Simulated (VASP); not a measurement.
# Ba2HN (R-3m) in VASP: a series of runs

One crystal, Ba2HN, is run at these levels: PBE, PBEsol; tasks: single point.

All numbers are computed with VASP 6.6.1; they aren't measurements. Logs are shortened: lines on timing, memory, paths and dates and some standing lists are left out, and cuts for length are marked.

## 1. The crystal as given

It takes space group R-3m (No. 166, trigonal). Conventional cell: a = 4.026 Å, b = 4.026 Å, c = 20.493 Å, α = 90.00°, β = 90.00°, γ = 120.00°. Ba (site symmetry 3m) is surrounded by 3 N at 2.77 Å and 3 H at 3.01 Å. N (site symmetry -3m) is surrounded by 6 Ba at 2.77 Å. Around H (site symmetry -3m) lie 6 Ba at 3.01 Å.

## 2. Single point, PBE

INCAR

```
ALGO = Normal
EDIFF = 1E-6
ENCUT = 500
GGA = PE
ISIF = 2
ISMEAR = 0
LASPH = True
LCHARG = False
LREAL = False
LWAVE = False
NBANDS = 21
NELM = 100
PREC = Accurate
SIGMA = 0.02
```

KPOINTS

```
k-points
0
Gamma
  4 4 4
```

POSCAR

```
Ba2HN
1.0
    2.0130000000      1.1622060919      6.8310000000
   -2.0130000000      1.1622060919      6.8310000000
    0.0000000000     -2.3244121838      6.8310000000
Ba N H
2 1 1
Direct
    0.7599600000      0.7599600000      0.7599600000
    0.2400400000      0.2400400000      0.2400400000
    0.5000000000      0.5000000000      0.5000000000
    0.0000000000      0.0000000000      0.0000000000
```

Potentials or basis: VASP PAW PBE potentials, release 64 (Ba_sv_GW, N_GW, H_GW).

Run with:

```
$ cat potpaw_PBE.64/Ba_sv_GW/POTCAR potpaw_PBE.64/N_GW/POTCAR potpaw_PBE.64/H_GW/POTCAR > POTCAR
$ mpirun -np 1 vasp_std > vasp.out
```

OUTCAR:

```text
EDIFF = 1E-6
   ENCUT = 500
   GGA = PE
   ISIF = 2
   ISMEAR = 0
   LASPH = True
   LREAL = False
   NELM = 100
   PREC = Accurate

 ion  position               nearest neighbor table
   1  0.760  0.760  0.760-
   2  0.240  0.240  0.240-
   3  0.500  0.500  0.500-
   4  0.000  0.000  0.000-

  LATTYP: Found a trigonal (rhomboedric) cell.
 ALAT       =     7.2156394727
 COS(alpha) =     0.8443432731

  Lattice vectors:

 A1 = (   2.0130000000,   1.1622060919,   6.8310000000)
 A2 = (  -2.0130000000,   1.1622060919,   6.8310000000)
 A3 = (   0.0000000000,  -2.3244121838,   6.8310000000)

Analysis of symmetry for initial positions (statically):
=====================================================================
 Subroutine PRICEL returns:
 Original cell was already a primitive cell.

 Routine SETGRP: Setting up the symmetry group for a
 trigonal (rhombohedral) supercell.

 Subroutine GETGRP returns: Found 12 space group operations
 (whereof 12 operations were pure point group operations)
 out of a pool of 12 trial point group operations.

The static configuration has the point symmetry D_3d.

Analysis of symmetry for dynamics (positions and initial velocities):
=====================================================================
 Subroutine PRICEL returns:
 Original cell was already a primitive cell.

 Routine SETGRP: Setting up the symmetry group for a
 trigonal (rhombohedral) supercell.

 Subroutine GETGRP returns: Found 12 space group operations
 (whereof 12 operations were pure point group operations)
 out of a pool of 12 trial point group operations.

The dynamic configuration has the point symmetry D_3d.

 Subroutine INISYM returns: Found 12 space group operations
 (whereof 12 operations are pure point group operations),
 and found     1 'primitive' translations

----------------------------------------------------------------------------------------

                                     Primitive cell

  volume of cell :      95.8876
[... 73 lines left out ...]
   ISTART =      0    job   : 0-new  1-cont  2-samecut
   ICHARG =      2    charge: 1-file 2-atom 10-const
   ISPIN  =      1    spin polarized calculation?
   LNONCOLLINEAR =      F non collinear calculations
   LSORBIT =      F    spin-orbit coupling
   LASPH  =      T    aspherical Exc in radial PAW
   ENCUT  =  500.0 eV  36.75 Ry    6.06 a.u.  13.16 13.16 13.16*2*pi/ulx,y,z
   NELM   =    100;   NELMIN=  2; NELMDL= -5     # of ELM steps
   EDIFF  = 0.1E-05   stopping-criterion for ELM
   LREAL  =      F    real-space projection
   EDIFFG = 0.1E-04   stopping-criterion for IOM
   NSW    =      0    number of steps for IOM
   IBRION =     -1    ionic relax: 0-MD 1-quasi-New 2-CG
   NFREE  =      0    steps in history (QN), initial steepest desc. (CG)
   ISIF   =      2    stress and relaxation
   ISYM   =      2    0-nonsym 1-usesym 2-fastsym
   POTIM  = 0.5000    time-step for ionic-motion
   TEBEG  =    0.0;   TEEND  =   0.0 temperature during run
   PSTRESS=    0.0 pullay stress
   NELECT =      26.0000    total number of electrons
   NUPDOWN=      -1.0000    fix difference up-down
   EMIN   =  10.00;   EMAX   =-10.00  energy-range for DOS
   EFERMI =   0.00;   METHOD = LEGACY
   ISMEAR =     0;   SIGMA  =   0.02  broadening in eV -4-tet -1-fermi 0-gaus
   EFERMI_NEDOS =   21; number of points for ismear=-14 and -15
   IALGO  =     38    algorithm
   IMIX   =      4    mixing-type and parameters
     AMIX     =   0.40;   BMIX     =  1.00
     AMIX_MAG =   1.60;   BMIX_MAG =  1.00
  volume/ion in A,a.u.               =      23.97       161.77
  Fermi-wavevector in a.u.,A,eV,Ry     =   1.059608  2.002368 15.276194  1.122769
  Thomas-Fermi vector in A             =   2.194959
   LORBIT       =      0    0 simple, 1 ext, 2 COOP (PROOUT), +10 PAW based schemes
   GGA     = PE    functional components
   LHFCALC =     F    Hartree Fock is set to
   AEXX    =    0.0000 exact exchange contribution
   IVDW    =     0    specifies the selected vdW correction
   LEPSILON=     F    determine dielectric tensor
   LRPA    =     F    only Hartree local field effects (RPA)
 non-spin polarized calculation
 Gauss-broadening in eV      SIGMA  =   0.02
  energy-cutoff  :      500.00
  volume of cell :       95.89
 maximum number of plane-waves:      2456
 NGX is ok and might be reduce to    54
   NGX = 27   NGY = 27   NGZ = 27

 number of electron      26.0000001 magnetization

 Free energy of the ion-electron system (eV)
  ---------------------------------------------------
  ext. energy  EPLUGINS =         0.00000000
  ---------------------------------------------------
  free energy    TOTEN  =       -20.29148600 eV

  energy without entropy =      -20.29148600  energy(sigma->0) =      -20.29148600

 E-fermi :   4.4093     XC(G=0):  -9.0404

 val. band max:        4.2930398304   @ k =  -0.2500   0.5000   0.2500
 cond. band min:       5.3648037380   @ k =   0.5000   0.5000   0.0000
 fundamental gap:      1.0717639076
 Fermi energy:         4.4092697455

 k-point     1 :       0.0000    0.0000    0.0000
  band No.  band energies     occupation
      1     -22.6896      2.00000
      2     -22.5162      2.00000
      3      -9.1778      2.00000
      4      -7.4855      2.00000
      5      -7.4855      2.00000
      6      -7.3996      2.00000
[... 301 lines left out ...]
     20       9.2948      0.00000
     21       9.3668      0.00000

------------------------ aborting loop because EDIFF is reached ----------------------------------------

  FORCE on cell =-STRESS in cart. coord.  units (eV):
  Direction    XX          YY          ZZ          XY          YZ          ZX
  --------------------------------------------------------------------------------------
  -------------------------------------------------------------------------------------
  Total       -0.0331594     -0.0331594      0.1290043      0.0000000      0.0000000      0.0000000
  in kB       -0.5540578     -0.5540578      2.1555206      0.0000000      0.0000000      0.0000000
  external PRESSURE =       0.3491350 kB  Pullay stress =       0.0000000 kB

 VOLUME and BASIS-vectors are now :
 -----------------------------------------------------------------------------
  energy-cutoff  :      500.00
  volume of cell :       95.89
      direct lattice vectors                 reciprocal lattice vectors
     2.013000000  1.162206092  6.831000000     0.248385494  0.143405432  0.048797150
    -2.013000000  1.162206092  6.831000000    -0.248385494  0.143405432  0.048797150
     0.000000000 -2.324412184  6.831000000     0.000000000 -0.286810864  0.048797150

 POSITION                                       TOTAL-FORCE (eV/Angst)
 -----------------------------------------------------------------------------------
      0.00000      0.00000     15.57386        -0.000000      0.000000      0.059147
      0.00000      0.00000      4.91914        -0.000000     -0.000000     -0.059147
      0.00000      0.00000     10.24650         0.000000      0.000000      0.000000
      0.00000      0.00000      0.00000        -0.000000     -0.000000     -0.000000
 -----------------------------------------------------------------------------------
    total drift:                                0.000000     -0.000000     -0.000000

  FREE ENERGIE OF THE ION-ELECTRON SYSTEM (eV)
  ---------------------------------------------------
  free  energy   TOTEN  =       -20.2914859971 eV

  energy  without entropy=      -20.2914859971  energy(sigma->0) =      -20.29148600
```

OSZICAR:

```text
N       E                     dE             d eps       ncg     rms          rms(c)
DAV:   1     0.289306751124E+03    0.28931E+03   -0.92809E+03   546   0.108E+03
DAV:   2     0.176422539977E+02   -0.27166E+03   -0.26418E+03   818   0.417E+02
DAV:   3    -0.248151551834E+02   -0.42457E+02   -0.41138E+02   946   0.178E+02
DAV:   4    -0.266202004288E+02   -0.18050E+01   -0.17998E+01   924   0.489E+01
DAV:   5    -0.266527069906E+02   -0.32507E-01   -0.32470E-01   956   0.824E+00    0.130E+01
DAV:   6    -0.208078174667E+02    0.58449E+01   -0.46387E+01   812   0.348E+01    0.729E+00
DAV:   7    -0.203957357165E+02    0.41208E+00   -0.55197E+00   839   0.132E+01    0.408E+00
DAV:   8    -0.202940222777E+02    0.10171E+00   -0.59268E-01   714   0.510E+00    0.128E+00
DAV:   9    -0.202874853735E+02    0.65369E-02   -0.92011E-02   956   0.227E+00    0.402E-01
DAV:  10    -0.202908988188E+02   -0.34134E-02   -0.14371E-02   703   0.941E-01    0.112E-01
DAV:  11    -0.202914012930E+02   -0.50247E-03   -0.22281E-03   828   0.449E-01    0.763E-02
DAV:  12    -0.202914489630E+02   -0.47670E-04   -0.55351E-04   788   0.154E-01    0.284E-02
DAV:  13    -0.202914854358E+02   -0.36473E-04   -0.14289E-04   764   0.855E-02    0.702E-03
DAV:  14    -0.202914861218E+02   -0.68601E-06   -0.14005E-05   828   0.273E-02    0.589E-03
DAV:  15    -0.202914859971E+02    0.12469E-06   -0.22386E-06   620   0.109E-02
   1 F= -.20291486E+02 E0= -.20291486E+02  d E =-.227406E-17
```

Wall time 52 s (1 thread of Intel Xeon 6975P-C (Granite Rapids), shared host); peak memory 0.37 GiB.

Results:

```yaml
Free_energy: -20.2915 eV
Pressure: 0.0 GPa
Largest_force: 0.059 eV/Å
Band_gap_on_the_k_mesh: 1.07 eV, indirect (least direct gap 1.37 eV)
```

Forces in eV/Å, atoms in the order of the input:
```
Ba   0.000  0.000  0.059
Ba   0.000  0.000 -0.059
N    0.000  0.000  0.000
H    0.000  0.000  0.000
```

Stress tensor (GPa, compression positive):
```
-0.06  0.00  0.00
 0.00 -0.06  0.00
 0.00  0.00  0.22
```

Caveat: the k mesh is coarse (spacing up to 0.46 Å⁻¹), so the values aren't converged; the cutoff is under 1.25 times the usual one of these potentials, so pressure, stress and relaxed cells hold a basis-set (Pulay) error; spin-orbit coupling is left out, which moves the levels of the heavy elements. A k mesh can miss the band edges.

(Part 1 of 2 ends here.)
